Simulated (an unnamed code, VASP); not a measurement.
## Cross-check of B2O3 (glassy B2O3) between VASP and the unnamed code

One calculation is typed for both programs; each brings its own data sets. How far apart do they land? Of the first pair: The structure shown is the start of the unnamed-code relaxation below; VASP solves that cell, so the two are compared at the walk's first step.

Calculated with the unnamed code; plane waves, with VASP 6.6.1 beside it; PBE.

**1. Set-up**

The cell holds 100 atoms: 40 B and 60 O. Cell: a = 10.421 Å, b = 10.421 Å, c = 10.421 Å, α = 90.0°, β = 90.0°, γ = 90.0°. As first built, before any earlier steps moved the atoms or strained the cell (in the runner's words): 100 atoms (40 B, 60 O) placed at random at 1.93 g/cm^3, melted at 3000 K for 20 ps at fixed volume with the Buckingham and Coulomb pair potential of Guillot and Sator (Geochim. Cosmochim. Acta 71, 1249 (2007)) with the boron terms of Wang et al. (J. Non-Cryst. Solids 498, 294 (2018)). Quenched from 3000 K to 300 K at 100 K/ps and fixed volume, held 10 ps at zero pressure.

**2. The unnamed code: relaxation, PBE**

The unnamed code runs on its default PAW (the set named soft_2) files.

The two programs are compared at the cell with which this relaxation starts, whose forces are those of its first step.

Input file input.yaml:

```yaml
crystal:
  lattice:
    - [10.42109, 0.0, 0.0]
    - [0.0, 10.42109, 0.0]
    - [0.0, 0.0, 10.42109]
  atoms:
    - { symbol: B, position: [0.59662, 0.43243, 0.55905] }
    - { symbol: B, position: [0.42715, 0.39756, 0.74684] }
    - { symbol: B, position: [0.28226, 0.86615, 0.81363] }
    - { symbol: B, position: [0.27658, 0.59829, 0.79653] }
    - { symbol: B, position: [0.00058, 0.29422, 0.6669] }
    - { symbol: B, position: [0.3582, 0.8508, 0.1483] }
    - { symbol: B, position: [0.66294, 0.46516, 0.19362] }
    - { symbol: B, position: [0.82404, 0.32488, 0.49269] }
    - { symbol: B, position: [0.5105, 0.67154, 0.60443] }
    - { symbol: B, position: [0.93174, 0.06698, 0.23694] }
    - { symbol: B, position: [0.06455, 0.64865, 0.08961] }
    - { symbol: B, position: [0.55201, 0.74107, 0.86017] }
    - { symbol: B, position: [0.87694, 0.49078, 0.32399] }
    - { symbol: B, position: [0.24716, 0.23486, 0.61033] }
    - { symbol: B, position: [0.02658, 0.52601, 0.78725] }
    - { symbol: B, position: [0.77784, 0.84252, 0.0372] }
    - { symbol: B, position: [0.97196, 0.28265, 0.10933] }
    - { symbol: B, position: [0.48473, 0.63696, 0.08589] }
    - { symbol: B, position: [0.87266, 0.98686, 0.48054] }
    - { symbol: B, position: [0.84376, 0.70809, 0.45312] }
    - { symbol: B, position: [0.52188, 0.97143, 0.98012] }
    - { symbol: B, position: [0.12585, 0.05847, 0.89334] }
    - { symbol: B, position: [0.34008, 0.37997, 0.41579] }
    - { symbol: B, position: [0.2794, 0.75642, 0.48779] }
    - { symbol: B, position: [0.66079, 0.04064, 0.62684] }
    - { symbol: B, position: [0.41244, 0.03045, 0.6495] }
    - { symbol: B, position: [0.51415, 0.03252, 0.35011] }
    - { symbol: B, position: [0.26343, 0.1007, 0.33511] }
    - { symbol: B, position: [0.22317, 0.28781, 0.155] }
    - { symbol: B, position: [0.90673, 0.74248, 0.70997] }
[... 64 atom lines left out ...]
    - { symbol: O, position: [0.36523, 0.51739, 0.74369] }
    - { symbol: O, position: [0.15602, 0.54958, 0.8161] }
    - { symbol: O, position: [0.46478, 0.35479, 0.38186] }
    - { symbol: O, position: [0.73203, 0.84889, 0.16397] }
    - { symbol: O, position: [0.40055, 0.7227, 0.54704] }
    - { symbol: O, position: [0.9623, 0.5893, 0.03142] }
kpoints:
  mp_grid: { grid: [1, 1, 1] }
hamiltonian:
  xc: pbe
scf:
  occupations: { method: fixed }
output:
  forces: true
relax:
  f_tol: 0.05
  max_steps: 150
  cell: {}
```

Run with:

```bash
$ dft run input.yaml --threads 4 --pin off --max-ram 8192MiB --backend cpu --events-out ev --progress --plain --runs-dir out
```

Numbers of over 12 decimals in the logs are rounded to 6 here.

The program printed:

```text
Engine: dft, aarch64-unknown-linux-gnu
Pseudopotentials: kind: paw
Pseudopotential: B, paw, valence charge 3, recommended cutoff 420 eV (normal), B.paw
Pseudopotential: O, paw, valence charge 6, recommended cutoff 420 eV (normal), O.paw
Functional definition: PBE
  parameter kappa = 0.804
  parameter beta = 0.066725
  exchange = pbe_x(kappa = kappa, mu = beta*pi^2/3)
  correlation = pbe_c(beta = beta)
Crystal: 100 atoms, lattice volume = 1131.721 Å³
Basis set: ecut = 420 eV, 22119 PW (Γ), exchange–correlation on 144×144×144 points (8 copies of the dense FFT grid, shifted against one another)
Bands: 340, of which v1, the nominal top of the filled ones, is band 240 counted from 1 (239 counted from 0)
Symmetry: 1 space group operations
Space group: P1 (ITA 1), of the structure as read, at distance tolerance 1.0e-4 Å
k-points: 1
Non-local potential: B, projectors of the file, l = 0: 2, l = 1: 2, l = 2: 1
Non-local potential: O, projectors of the file, l = 0: 2, l = 1: 2, l = 2: 1
PAW form: soft (Blöchl's): semilocal exchange-correlation on the pseudo side does not see the compensation charge
PAW one-centre angular grid: B, 110 points (default); XC on 64 Gauss nodes
PAW one-centre angular grid: O, 110 points (default); XC on 64 Gauss nodes
Initial density: superposition of atomic densities (neutral atoms: chi_scale 0, normalization atom), corrected by the library's trained network
Initial wavefunctions: pseudopotential atomic-orbital guess
Functional: x = pbe(κ = 0.804, μ = 0.219515), c = pbe(β = 0.066725)
SCF iter   1: F=—  HF=-40353.122316 eV  |F-HF|=—  |Δ(HF+E_count)|=         —  Δρ=4.17e-3  dr2=1.56e-1  ethr=1.77e-3  ⟨swp⟩=5.0  Hψ=1083  notcnv=0  defer=96
preconditioner: auto → Resta (q_TF=auto, 2.365 Å⁻¹)  ε∞=3.1  [insulator: Δε(μ)=4.636 eV  Ē_g=16.795 eV  n_scr=250 (ndim 8)  ℏωp=24.2 eV  f_vac=0.163  ε∞_Penn≈3.1]
SCF iter   2: F=—  HF=-40353.128231 eV  |F-HF|=—  |Δ(HF+E_count)|=   5.92e-3  Δρ=1.96e-3  dr2=2.48e-2  ethr=3.25e-5  ⟨swp⟩=3.0  Hψ=514  notcnv=0  defer=98
SCF iter   3: F=—  HF=-40353.137545 eV  |F-HF|=—  |Δ(HF+E_count)|=   9.31e-3  Δρ=7.47e-4  dr2=5.84e-3  ethr=5.16e-6  ⟨swp⟩=3.0  Hψ=428  notcnv=0  defer=70
automatic band count: iteration 3 solves 312 bands in place of 340: the levels show a gap, and the empty bands left out lie too high to hold charge; the band table lists the bands solved (type scf.n_extra_bands for more)
SCF iter   4: F=—  HF=-40353.138657 eV  |F-HF|=—  |Δ(HF+E_count)|=   1.11e-3  Δρ=1.83e-4  dr2=3.59e-4  ethr=1.22e-6  ⟨swp⟩=2.0  Hψ=418  notcnv=0  defer=70
SCF iter   5: F=—  HF=-40353.138785 eV  |F-HF|=—  |Δ(HF+E_count)|=   1.27e-4  Δρ=8.43e-5  dr2=6.04e-5  ethr=7.48e-8  ⟨swp⟩=2.0  Hψ=470  notcnv=0  defer=70
SCF iter   6: F=—  HF=-40353.140467 eV  |F-HF|=—  |Δ(HF+E_count)|=   1.68e-3  Δρ=2.57e-5  dr2=6.15e-6  ethr=1.26e-8  ⟨swp⟩=2.0  Hψ=494  notcnv=0  defer=70
SCF iter   7: F=—  HF=-40353.140471 eV  |F-HF|=—  |Δ(HF+E_count)|=   4.19e-6  Δρ=1.09e-5  dr2=1.10e-6  ethr=1.28e-9  ⟨swp⟩=2.0  Hψ=469  notcnv=0  defer=70
SCF iter   8: F=—  HF=-40353.140472 eV  |F-HF|=—  |Δ(HF+E_count)|=   2.38e-7  Δρ=3.40e-6  dr2=1.10e-7  ethr=2.28e-10  ⟨swp⟩=2.0  Hψ=483  notcnv=0  defer=70
SCF iter   9: F=-40353.140472 eV  HF=-40353.140472 eV  |F-HF|=7.19e-9  |Δ(HF+E_count)|=   8.66e-8  Δρ=9.24e-7  dr2=1.02e-8  ethr=2.08e-11  ⟨swp⟩=3.0  Hψ=796  notcnv=0
SCF 1 converged in 9 iterations: F = -40353.140472 eV  dr2 = 1.02e-8
  greatest PAW one-centre occupation: 0.861 electrons in one spin orbital (limit 2), on the O atom at site 41 (counted from 0), in its partial waves of l = 0
relax step   1: F+E_penalty+E_count = -40353.14047164 eV  Δ(F+E_penalty+E_count) = +0.000e0 eV  max|allowed force component| = 2.764e0 eV/Å  Δτ_max = 0.0000 Å  P = -9.853 GPa  Ω = 1131.721 Å³  (9 SCF iters, dr2 threshold 1.00e-7 eV, accepted)
Crystal: 100 atoms, lattice volume = 1107.200 Å³
Basis set: ecut = 420 eV, 21701 PW (Γ), exchange–correlation on 144×144×144 points (8 copies of the dense FFT grid, shifted against one another)
Initial density: handed on by an earlier stage of this run
Initial wavefunctions: those handed on with the density
iter 1 solved again at ethr=2.43e-4 eV; its pass at ethr=3.10e-3 eV (dr2=1.17e0 eV) is discarded
SCF iter   1: F=—  HF=-40359.673149 eV  |F-HF|=—  |Δ(HF+E_count)|=         —  Δρ=1.40e-2  dr2=1.17e0  ethr=2.43e-4  ⟨swp⟩=1.0  Hψ=1247  notcnv=0  defer=68
automatic band count: iteration 1 solves 312 bands in place of 340: the levels show a gap, and the empty bands left out lie too high to hold charge; the band table lists the bands solved (type scf.n_extra_bands for more)
preconditioner: auto → Resta (q_TF=auto, 2.374 Å⁻¹)  ε∞=3.4  [insulator: Δε(μ)=5.134 eV  Ē_g=15.926 eV  n_scr=250 (ndim 8)  ℏωp=24.4 eV  f_vac=0.157  ε∞_Penn≈3.4]
[...]
--- Stress (GPa, compression-positive) ---
        0.009320       0.012230       0.021404
        0.012231       0.037359      -0.011786
        0.021418      -0.011789       0.027846
  P = ⅓ Tr σ = 0.0248 GPa (0.248 kbar)
--- Relaxed structure (47 steps of the walk, 43 accepted, 3 SCFs on fresh bases) ---
  F+E_penalty+E_count = -40366.86524515 eV   max|allowed force component| = 2.754e-2 eV/Å   (the final SCF, on the basis selected at the relaxed cell)
  cell:  # Å, volume = 1150.5927 Å³
    - [9.980644, 0.261103, 0.315247]
    - [0.261103, 10.649470, -0.120437]
    - [0.315247, -0.120437, 10.843639]
  atoms:
    - { symbol: B, position: [0.556704, 0.443462, 0.676084] }
    - { symbol: B, position: [0.346375, 0.438702, 0.813256] }
    - { symbol: B, position: [0.299797, 0.908585, 0.765235] }
    - { symbol: B, position: [0.252516, 0.674229, 0.784744] }
    - { symbol: B, position: [0.024737, 0.369468, 0.626147] }
    - { symbol: B, position: [0.347068, 0.849668, 0.071004] }
    - { symbol: B, position: [0.583702, 0.483360, 0.196719] }
    - { symbol: B, position: [0.775780, 0.394834, 0.554214] }
    - { symbol: B, position: [0.500747, 0.666218, 0.618701] }
    - { symbol: B, position: [0.945300, 0.0014806, 0.266161] }
    - { symbol: B, position: [0.079986, 0.586097, 0.183213] }
    - { symbol: B, position: [0.566270, 0.749744, 0.831205] }
    - { symbol: B, position: [0.713784, 0.529708, 0.386215] }
    - { symbol: B, position: [0.244272, 0.256302, 0.590223] }
    - { symbol: B, position: [0.037418, 0.601214, 0.694563] }
    - { symbol: B, position: [0.843439, 0.757071, 0.029806] }
    - { symbol: B, position: [0.971344, 0.161058, 0.125201] }
    - { symbol: B, position: [0.497817, 0.646463, 0.034837] }
    - { symbol: B, position: [0.907106, 1.040824, 0.498439] }
    - { symbol: B, position: [0.770565, 0.754739, 0.448175] }
    - { symbol: B, position: [0.531188, 0.960266, 0.944048] }
    - { symbol: B, position: [0.095181, 0.055510, 0.845557] }
    - { symbol: B, position: [0.376779, 0.376231, 0.425291] }
    - { symbol: B, position: [0.309303, 0.765612, 0.480668] }
[...]
- { symbol: B, position: [0.708505, 0.836129, 0.231137] }
    - { symbol: B, position: [0.906095, 0.914341, 0.859423] }
    - { symbol: B, position: [0.669602, 0.151289, 0.897348] }
    - { symbol: B, position: [0.260312, 0.572340, 0.341833] }
    - { symbol: B, position: [0.551452, 0.263620, 0.283597] }
    - { symbol: B, position: [0.115780, 0.827562, 0.179311] }
    - { symbol: B, position: [0.900134, 0.530689, 1.039913] }
    - { symbol: B, position: [0.155318, 0.973880, 0.478550] }
    - { symbol: O, position: [0.160723, 0.533191, 0.269037] }
    - { symbol: O, position: [0.266831, 0.255239, 0.041408] }
    - { symbol: O, position: [0.732166, 0.413407, 0.435789] }
    - { symbol: O, position: [0.323349, 0.155121, 0.622290] }
    - { symbol: O, position: [0.816250, 0.442027, 1.000823] }
    - { symbol: O, position: [1.067488, 0.474464, 0.686182] }
    - { symbol: O, position: [0.597540, 0.868791, 0.870115] }
    - { symbol: O, position: [0.432078, 0.00305079, 0.327951] }
    - { symbol: O, position: [0.763642, 0.627072, 0.452508] }
    - { symbol: O, position: [0.815804, 0.818013, 0.548542] }
    - { symbol: O, position: [0.530765, 0.541538, 0.098560] }
    - { symbol: O, position: [0.323091, 0.782228, 0.796739] }
    - { symbol: O, position: [0.093780, 0.706389, 0.145132] }
    - { symbol: O, position: [0.363493, 0.486551, 0.362755] }
    - { symbol: O, position: [0.108706, 0.261824, 0.623589] }
    - { symbol: O, position: [0.408772, 0.942380, 0.00761233] }
    - { symbol: O, position: [0.577057, 0.078298, 0.956766] }
    - { symbol: O, position: [0.579751, 0.355294, 0.201797] }
    - { symbol: O, position: [0.715485, 0.130151, 0.777635] }
    - { symbol: O, position: [0.602935, 0.143676, 0.253728] }
    - { symbol: O, position: [0.650375, 0.553680, 0.280114] }
    - { symbol: O, position: [0.552742, 0.655951, 0.916230] }
    - { symbol: O, position: [0.927152, 0.254863, 0.054042] }
    - { symbol: O, position: [0.620053, 0.928675, 0.197503] }
[...]
- { symbol: O, position: [1.029607, 0.993160, 0.537107] }
    - { symbol: O, position: [0.094514, 0.167840, 0.175233] }
    - { symbol: O, position: [0.312643, 0.565187, 0.822865] }
    - { symbol: O, position: [0.131620, 0.682594, 0.731973] }
    - { symbol: O, position: [0.474984, 0.285422, 0.393297] }
    - { symbol: O, position: [0.777096, 0.756749, 0.145135] }
    - { symbol: O, position: [0.422884, 0.735412, 0.541338] }
    - { symbol: O, position: [0.989213, 0.509681, 0.131461] }
```

Run time: 7.6 min. Hardware: 4 threads of Arm Neoverse V1, shared host; peak memory 1.2 GiB.

Reading the cycles: dr2 is the Hartree energy of the density residual (eV), the measure of convergence; HF is the Harris–Foulkes estimate of the energy, which meets the free energy F at convergence.

**3. VASP: single point, PBE, start cell, pair 1**

The same cell, functional and mesh now go to VASP, with its own data sets.

Lines of VASP's logs that name or quote its potential files are left out.

Input file INCAR:

```
SYSTEM = B2O3
PREC = Accurate
ENCUT = 520
EDIFF = 1E-06
NELM = 120
ISMEAR = 0
SIGMA = 0.01
LREAL = Auto
ALGO = Normal
GGA = PE
NBANDS = 312
LORBIT = 11
LWAVE = .FALSE.
LCHARG = .FALSE.
ISIF = 2
LASPH = .TRUE.
GGA_COMPAT = .FALSE.
EFERMI = MIDGAP
NCORE = 2
```

Input file POSCAR:

```
B2O3
1.0
   10.4210900000      0.0000000000      0.0000000000
    0.0000000000     10.4210900000      0.0000000000
    0.0000000000      0.0000000000     10.4210900000
B O
40 60
Direct
    0.5966170525      0.4324307726      0.5590490054
    0.4271530137      0.3975591805      0.7468412613
    0.2822641394      0.8661473992      0.8136289006
    0.2765833516      0.5982867435      0.7965289619
    0.0005757555      0.2942206621      0.6668976086
    0.3581966954      0.8508035148      0.1482954278
    0.6629440874      0.4651624734      0.1936169825
    0.8240404795      0.3248796431      0.4926931828
    0.5105032199      0.6715420364      0.6044281356
    0.9317355478      0.0669795578      0.2369425847
    0.0645517887      0.6486461589      0.0896067494
    0.5520055963      0.7410741103      0.8601691378
    0.8769428150      0.4907835937      0.3239872221
    0.2471622450      0.2348602689      0.6103296296
    0.0265807128      0.5260102350      0.7872497023
    0.7778360997      0.8425222314      0.0372034019
    0.9719616662      0.2826479764      0.1093263756
    0.4847285649      0.6369583220      0.0858931263
    0.8726630324      0.9868641380      0.4805447415
    0.8437601057      0.7080929154      0.4531195873
    0.5218839872      0.9714338903      0.9801182026
    0.1258505588      0.0584679722      0.8933422511
    0.3400795886      0.3799698496      0.4157914383
    0.2794045537      0.7564179947      0.4877896650
    0.6607946002      0.0406387432      0.6268442169
    0.4124424604      0.0304478706      0.6495001962
    0.5141496715      0.0325205905      0.3501073304
    0.2634273382      0.1006996389      0.3351088994
    0.2231724321      0.2878105841      0.1550029795
    0.9067285668      0.7424847113      0.7099737168
[... 64 atom lines left out ...]
    0.3652305085      0.5173930942      0.7436937979
    0.1560201476      0.5495778273      0.8161046493
    0.4647786364      0.3547901419      0.3818602469
    0.7320347488      0.8488939257      0.1639655737
    0.4005531091      0.7226979136      0.5470445030
    0.9622985695      0.5892953616      0.0314170591
```

Input file KPOINTS:

```
Automatic mesh
0
Gamma
1 1 1
0 0 0
```

PAW data sets: B and O (PBE family, release 64).

Run with:

```bash
$ mpirun -np 8 vasp_gam
```

The program printed:

```text
[banner, memory and clock lines left out]
running    8 mpi-ranks, on    1 nodes
[...]
LDA part: xc-table for (Slater+PW92), standard interpolation
 POSCAR, INCAR and KPOINTS ok, starting setup
[...]
entering main loop
       N       E                     dE             d eps       ncg     rms          rms(c)
DAV:   1     0.432119367337E+04    0.43212E+04   -0.29352E+05   640   0.153E+03
DAV:   2    -0.481462794647E+03   -0.48027E+04   -0.45882E+04   760   0.386E+02
DAV:   3    -0.852451912034E+03   -0.37099E+03   -0.36708E+03   720   0.112E+02
DAV:   4    -0.859735027485E+03   -0.72831E+01   -0.72501E+01   712   0.169E+01
[...]
DAV:  16    -0.785965062195E+03    0.35892E-06   -0.64656E-05   720   0.223E-02    0.119E-02
DAV:  17    -0.785965059751E+03    0.24440E-05   -0.85288E-06   720   0.991E-03    0.575E-03
DAV:  18    -0.785965059676E+03    0.74779E-07   -0.20691E-06   472   0.526E-03
   1 F= -.78596506E+03 E0= -.78596506E+03  d E =0.000000E+00
```

Parts of OUTCAR (step 3):

```text
  FREE ENERGIE OF THE ION-ELECTRON SYSTEM (eV)
  ---------------------------------------------------
  free  energy   TOTEN  =      -785.9650596761 eV

  energy  without entropy=     -785.9650596761  energy(sigma->0) =     -785.96505968
```

The run ends at a pressure of -9.79 GPa, with forces up to 3.5 eV/Å.

[end of part 1 of 2]

[Lines on the potential files, build, host, timing and source positions are cut from VASP's logs without a mark.]

[Logs are printed without paths, hosts, clocks, repeated set-up lines and the standing remarks that a program may print on its own settings, such as how far it seeks lower states.]

[Hosts, paths, dates, database ids (printed as entryN), source tags and the programs' standing remarks are cut or masked in the printed files.]

[VASP runs that did not converge can be left out without a line of their own.]
